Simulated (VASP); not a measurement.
# TiOs (Pm-3m) in VASP: notebook

The runs below take TiOs through single point, with PBE.

Program: VASP 6.6.1. These are calculated values, not measurements. Logs are shortened: lines on timing, memory, paths and dates and some standing lists are left out, and cuts for length are marked.

## (1) Starting point

The structure is cubic, space group Pm-3m (No. 221). Conventional cell: a = 3.080 Å, b = 3.080 Å, c = 3.080 Å, α = 90.00°, β = 90.00°, γ = 90.00°. Ti (site symmetry m-3m) has 8 Os at 2.67 Å as nearest neighbours. Os (site symmetry m-3m) is surrounded by 8 Ti at 2.67 Å.

## (2) Single point, PBE

File INCAR:

```
ALGO = Fast ; EDIFF = 1E-6
ENCUT = 520 ; GGA = PE
ISIF = 2 ; ISMEAR = 0
LASPH = True ; LCHARG = False
LREAL = False ; LWAVE = False
NBANDS = 17 ; NELM = 100
PREC = Accurate ; SIGMA = 0.1
```

File KPOINTS:

```
k-points
0
Gamma
  8 8 8
```

File POSCAR:

```
TiOs
1.0
    3.0800000000      0.0000000000      0.0000000000
    0.0000000000      3.0800000000      0.0000000000
    0.0000000000      0.0000000000      3.0800000000
Ti Os
1 1
Direct
    0.5000000000      0.5000000000      0.5000000000
    0.0000000000      0.0000000000      0.0000000000
```

Potentials or basis: VASP PAW PBE potentials, release 64 (Ti_sv, Os).

Started as:

```sh
> cat potpaw_PBE.64/Ti_sv/POTCAR potpaw_PBE.64/Os/POTCAR > POTCAR
> mpirun -np 1 vasp_std > vasp.out
```

OUTCAR:

```text
EDIFF = 1E-6
   ENCUT = 520
   GGA = PE
   ISIF = 2
   ISMEAR = 0
   LASPH = True
   LREAL = False
   NELM = 100
   PREC = Accurate

 ion  position               nearest neighbor table
   1  0.500  0.500  0.500-   2 2.67   2 2.67   2 2.67   2 2.67   2 2.67   2 2.67   2 2.67   2 2.67

   2  0.000  0.000  0.000-   1 2.67   1 2.67   1 2.67   1 2.67   1 2.67   1 2.67   1 2.67   1 2.67

  LATTYP: Found a simple cubic cell.
 ALAT       =     3.0800000000

  Lattice vectors:

 A1 = (   3.0800000000,   0.0000000000,   0.0000000000)
 A2 = (   0.0000000000,   3.0800000000,   0.0000000000)
 A3 = (   0.0000000000,   0.0000000000,   3.0800000000)

Analysis of symmetry for initial positions (statically):
=====================================================================
 Subroutine PRICEL returns:
 Original cell was already a primitive cell.

 Routine SETGRP: Setting up the symmetry group for a
 simple cubic supercell.

 Subroutine GETGRP returns: Found 48 space group operations
 (whereof 48 operations were pure point group operations)
 out of a pool of 48 trial point group operations.

The static configuration has the point symmetry O_h .

Analysis of symmetry for dynamics (positions and initial velocities):
=====================================================================
 Subroutine PRICEL returns:
 Original cell was already a primitive cell.

 Routine SETGRP: Setting up the symmetry group for a
 simple cubic supercell.

 Subroutine GETGRP returns: Found 48 space group operations
 (whereof 48 operations were pure point group operations)
 out of a pool of 48 trial point group operations.

The dynamic configuration has the point symmetry O_h .

 Subroutine INISYM returns: Found 48 space group operations
 (whereof 48 operations are pure point group operations),
 and found     1 'primitive' translations

----------------------------------------------------------------------------------------

                                     Primitive cell

  volume of cell :      29.2181

  direct lattice vectors                    reciprocal lattice vectors
     3.080000000  0.000000000  0.000000000     0.324675325  0.000000000  0.000000000
     0.000000000  3.080000000  0.000000000     0.000000000  0.324675325  0.000000000
     0.000000000  0.000000000  3.080000000     0.000000000  0.000000000  0.324675325

  length of vectors
     3.080000000  3.080000000  3.080000000     0.324675325  0.324675325  0.324675325

  position of ions in fractional coordinates (direct lattice)
     0.500000000  0.500000000  0.500000000
     0.000000000  0.000000000  0.000000000

  ion indices of the primitive-cell ions
   primitive index   ion index
                 1           1
                 2           2

----------------------------------------------------------------------------------------

 KPOINTS: k-points

Automatic generation of k-mesh.
 Grid dimensions read from file:
 generate k-points for:    8    8    8

 Generating k-lattice:

  Cartesian coordinates                     Fractional coordinates (reciprocal lattice)
     0.040584416  0.000000000  0.000000000     0.125000000  0.000000000  0.000000000
     0.000000000  0.040584416  0.000000000     0.000000000  0.125000000  0.000000000
     0.000000000  0.000000000  0.040584416     0.000000000  0.000000000  0.125000000

  Length of vectors
     0.040584416  0.040584416  0.040584416

  Shift w.r.t. Gamma in fractional coordinates (k-lattice)
     0.000000000  0.000000000  0.000000000

 Subroutine IBZKPT returns following result:
 ===========================================

 Found     35 irreducible k-points:

 Following reciprocal coordinates:
            Coordinates               Weight
  0.000000  0.000000  0.000000      1.000000
  0.125000  0.000000  0.000000      6.000000
  0.250000  0.000000  0.000000      6.000000
  0.375000  0.000000  0.000000      6.000000
  0.500000  0.000000  0.000000      3.000000
  0.125000  0.125000  0.000000     12.000000
[... 16 lines left out ...]
  0.375000  0.375000  0.125000     24.000000
  0.500000  0.375000  0.125000     24.000000
 [... further k-points ...]
   k-points           NKPTS =     35   k-points in BZ     NKDIM =     35   number of bands    NBANDS=     17
   number of dos      NEDOS =    301   number of ions     NIONS =      2
   total plane-waves  NPLWV =  13824
   dimension x,y,z NGX =    24 NGY =   24 NGZ =   24
   dimension x,y,z NGXF=    48 NGYF=   48 NGZF=   48
   ions per type =               1   1
   NGX,Y,Z   is equivalent  to a cutoff of  12.95, 12.95, 12.95 a.u.
   NGXF,Y,Z  is equivalent  to a cutoff of  25.91, 25.91, 25.91 a.u.
 SYSTEM =  unknown system
   PREC   = accura    normal or accurate (medium, high low for compatibility)
   ISTART =      0    job   : 0-new  1-cont  2-samecut
   ICHARG =      2    charge: 1-file 2-atom 10-const
   ISPIN  =      1    spin polarized calculation?
   LNONCOLLINEAR =      F non collinear calculations
   LSORBIT =      F    spin-orbit coupling
   LASPH  =      T    aspherical Exc in radial PAW
   ENCUT  =  520.0 eV  38.22 Ry    6.18 a.u.   5.73  5.73  5.73*2*pi/ulx,y,z
   NELM   =    100;   NELMIN=  2; NELMDL= -5     # of ELM steps
   EDIFF  = 0.1E-05   stopping-criterion for ELM
   LREAL  =      F    real-space projection
[... 7 lines left out ...]
   TEBEG  =    0.0;   TEEND  =   0.0 temperature during run
   PSTRESS=    0.0 pullay stress
   NELECT =      20.0000    total number of electrons
   NUPDOWN=      -1.0000    fix difference up-down
   EMIN   =  10.00;   EMAX   =-10.00  energy-range for DOS
   EFERMI =   0.00;   METHOD = LEGACY
   ISMEAR =     0;   SIGMA  =   0.10  broadening in eV -4-tet -1-fermi 0-gaus
   EFERMI_NEDOS =   21; number of points for ismear=-14 and -15
   IALGO  =     68    algorithm
   IMIX   =      4    mixing-type and parameters
     AMIX     =   0.40;   BMIX     =  1.00
     AMIX_MAG =   1.60;   BMIX_MAG =  1.00
  volume/ion in A,a.u.               =      14.61        98.59
  Fermi-wavevector in a.u.,A,eV,Ry     =   1.442782  2.726463 28.322167  2.081621
  Thomas-Fermi vector in A             =   2.561264
   LORBIT       =      0    0 simple, 1 ext, 2 COOP (PROOUT), +10 PAW based schemes
   GGA     = PE    functional components
   LHFCALC =     F    Hartree Fock is set to
   AEXX    =    0.0000 exact exchange contribution
   IVDW    =     0    specifies the selected vdW correction
   LEPSILON=     F    determine dielectric tensor
   LRPA    =     F    only Hartree local field effects (RPA)
 non-spin polarized calculation
 RMM-DIIS sequential band-by-band and
 Gauss-broadening in eV      SIGMA  =   0.10
  energy-cutoff  :      520.00
  volume of cell :       29.22
 maximum number of plane-waves:       840
 NGX is ok and might be reduce to    24
   NGX = 11   NGY = 11   NGZ = 11

 number of electron      20.0000006 magnetization

 Free energy of the ion-electron system (eV)
  ---------------------------------------------------
  ext. energy  EPLUGINS =         0.00000000
  ---------------------------------------------------
  free energy    TOTEN  =       -20.51804209 eV

  energy without entropy =      -20.51517327  energy(sigma->0) =      -20.51660768

 E-fermi :   9.5712     XC(G=0): -13.0964

 val. band max:        9.3785687660   @ k =   0.5000   0.1250   0.0000
 cond. band min:       9.5749350756   @ k =   0.5000   0.3750   0.0000
 fundamental gap:      0.1963663096
 Fermi energy:         9.5711796282

 k-point     1 :       0.0000    0.0000    0.0000
  band No.  band energies     occupation
      1     -47.5925      2.00000
      2     -23.7319      2.00000
      3     -23.7319      2.00000
      4     -23.7319      2.00000
      5       0.8872      2.00000
      6       4.1523      2.00000
[... 9 lines left out ...]
     16      18.4091      0.00000
     17      18.4108      0.00000

 k-point     2 :       0.1250    0.0000    0.0000
  band No.  band energies     occupation
      1     -47.5887      2.00000
      2     -23.7682      2.00000
      3     -23.7311      2.00000
      4     -23.7311      2.00000
      5       1.2245      2.00000
      6       4.3132      2.00000
[... 9 lines left out ...]
     16      17.2735      0.00000
     17      19.4584      0.00000

 k-point     3 :       0.2500    0.0000    0.0000
  band No.  band energies     occupation
      1     -47.5795      2.00000
      2     -23.8550      2.00000
      3     -23.7291      2.00000
      4     -23.7291      2.00000
      5       2.1418      2.00000
      6       4.7685      2.00000
[... 9 lines left out ...]
     16      15.1084      0.00000
     17      21.7262      0.00000

 k-point     4 :       0.3750    0.0000    0.0000
  band No.  band energies     occupation
      1     -47.5704      2.00000
      2     -23.9407      2.00000
      3     -23.7270      2.00000
      4     -23.7270      2.00000
      5       3.3001      2.00000
      6       5.3945      2.00000
[... 9 lines left out ...]
     16      13.4408      0.00000
     17      24.2998      0.00000
[... 343 lines left out ...]
      1     -47.5554      2.00000
      2     -23.9440      2.00000
      3     -23.8225      2.00000
      4     -23.7441      2.00000
      5       4.4987      2.00000
      6       5.0334      2.00000
[... 9 lines left out ...]
     16      13.7393      0.00000
     17      20.3834      0.00000

 k-point    23 :       0.3750    0.3750    0.1250
  band No.  band energies     occupation
      1     -47.5520      2.00000
      2     -23.9025      2.00000
      3     -23.8933      2.00000
      4     -23.7397      2.00000
      5       4.2890      2.00000
      6       4.7770      2.00000
[... 9 lines left out ...]
     16      15.2169      0.00000
     17      18.4102      0.00000

 k-point    24 :       0.5000    0.3750    0.1250
  band No.  band energies     occupation
      1     -47.5493      2.00000
      2     -23.9273      2.00000
      3     -23.8919      2.00000
      4     -23.7368      2.00000
      5       4.3689      2.00000
      6       4.5091      2.00000
[... 9 lines left out ...]
     16      14.2823      0.00000
     17      18.3013      0.00000

 [... further k-points ...]

------------------------ aborting loop because EDIFF is reached ----------------------------------------

  FORCE on cell =-STRESS in cart. coord.  units (eV):
  Direction    XX          YY          ZZ          XY          YZ          ZX
  --------------------------------------------------------------------------------------
  -------------------------------------------------------------------------------------
  Total        0.5774259      0.5774259      0.5774259     -0.0000000     -0.0000000     -0.0000000
  in kB       31.6631924     31.6631924     31.6631924     -0.0000000     -0.0000000     -0.0000000
  external PRESSURE =      31.6631924 kB  Pullay stress =       0.0000000 kB

 VOLUME and BASIS-vectors are now :
 -----------------------------------------------------------------------------
  energy-cutoff  :      520.00
  volume of cell :       29.22
      direct lattice vectors                 reciprocal lattice vectors
     3.080000000  0.000000000  0.000000000     0.324675325  0.000000000  0.000000000
     0.000000000  3.080000000  0.000000000     0.000000000  0.324675325  0.000000000
     0.000000000  0.000000000  3.080000000     0.000000000  0.000000000  0.324675325

 POSITION                                       TOTAL-FORCE (eV/Angst)
 -----------------------------------------------------------------------------------
      1.54000      1.54000      1.54000         0.000000      0.000000      0.000000
      0.00000      0.00000      0.00000         0.000000      0.000000      0.000000
 -----------------------------------------------------------------------------------
    total drift:                                0.000000      0.000000     -0.000000

  FREE ENERGIE OF THE ION-ELECTRON SYSTEM (eV)
  ---------------------------------------------------
  free  energy   TOTEN  =       -20.5180420918 eV

  energy  without entropy=      -20.5151732662  energy(sigma->0) =      -20.51660768
```

It took 13 s on 1 thread of Intel Xeon 6975P-C (Granite Rapids), shared host; peak memory 0.14 GiB.

Results:

```yaml
Free_energy: -20.5180 eV
Pressure: 3.2 GPa
Band_gap_on_the_k_mesh: none (metal or under the smearing width)
```

Levels at points of the mesh, in eV from the Fermi level:
```
           k point  band 6  band 7  band 8  band 9  band 10  band 11  band 12  band 13  band 14  band 15
(0.00, 0.00, 0.00)   -5.42   -5.42   -1.49   -1.49    -1.49     1.70     1.70     3.50     3.50     3.50
(0.50, 0.00, 0.00)   -3.80   -3.56   -1.80   -1.80    -1.01    -0.28     0.50     0.50     1.79     1.81
(0.50, 0.50, 0.00)   -5.48   -3.32   -3.32    0.76     0.76     0.96     1.06     2.00     2.77     4.05
(0.50, 0.50, 0.50)   -3.83   -3.83   -1.71   -1.71    -1.71     1.18     1.18     2.85     2.85     6.57
```

## (3) Single point, PBE

File INCAR:

```
ALGO     = Fast           # electronic algorithm
EDIFF    = 1E-6           # SCF threshold, eV
ENCUT    = 520            # plane-wave cutoff, eV
GGA      = PE             # functional
ISIF     = 2              # what is computed and relaxed
ISMEAR   = 0              # smearing method
ISYM     = 0            
LASPH    = T              # aspherical terms in the spheres
LCHARG   = F              # write CHGCAR
LREAL    = F              # projectors in reciprocal space
LWAVE    = F              # write WAVECAR
NBANDS   = 17             # bands
NELM     = 100            # most SCF steps
PREC     = Accurate       # precision mode
SIGMA    = 0.1            # smearing width, eV
```

KPOINTS is that of step 2.

POSCAR is that of step 2.

Potentials or basis: VASP PAW PBE potentials, release 64 (Ti_sv, Os).

Started as:

```sh
> cat potpaw_PBE.64/Ti_sv/POTCAR potpaw_PBE.64/Os/POTCAR > POTCAR
> mpirun -np 1 vasp_std > vasp.out
```

Wall time 67 s (1 thread of Intel Xeon 6975P-C (Granite Rapids), shared host); peak memory 0.25 GiB.

It converged, with:

```yaml
Free_energy: -20.5180 eV
Pressure: 3.2 GPa
Band_gap_on_the_k_mesh: none (metal or under the smearing width)
```

Levels at points of the mesh, in eV from the Fermi level:
| k point | band 8 | band 9 | band 10 | band 11 | band 12 | band 13 |
| --- | --- | --- | --- | --- | --- | --- |
| (0.00, 0.00, 0.00) | -1.49 | -1.49 | -1.49 | 1.70 | 1.70 | 3.50 |
| (0.50, 0.00, 0.00) | -1.80 | -1.80 | -1.01 | -0.28 | 0.50 | 0.50 |
| (0.00, 0.50, 0.00) | -1.80 | -1.80 | -1.01 | -0.28 | 0.50 | 0.50 |
| (0.00, 0.00, 0.50) | -1.80 | -1.80 | -1.01 | -0.28 | 0.50 | 0.50 |
| (0.50, 0.50, 0.00) | -3.32 | 0.76 | 0.76 | 0.96 | 1.06 | 2.00 |
| (0.00, 0.50, 0.50) | -3.32 | 0.76 | 0.76 | 0.96 | 1.06 | 2.00 |
| (0.50, 0.00, 0.50) | -3.32 | 0.76 | 0.76 | 0.96 | 1.06 | 2.00 |
| (0.50, 0.50, 0.50) | -1.71 | -1.71 | -1.71 | 1.18 | 1.18 | 2.85 |

The run has no spin-orbit coupling, so splittings on Os are missing.
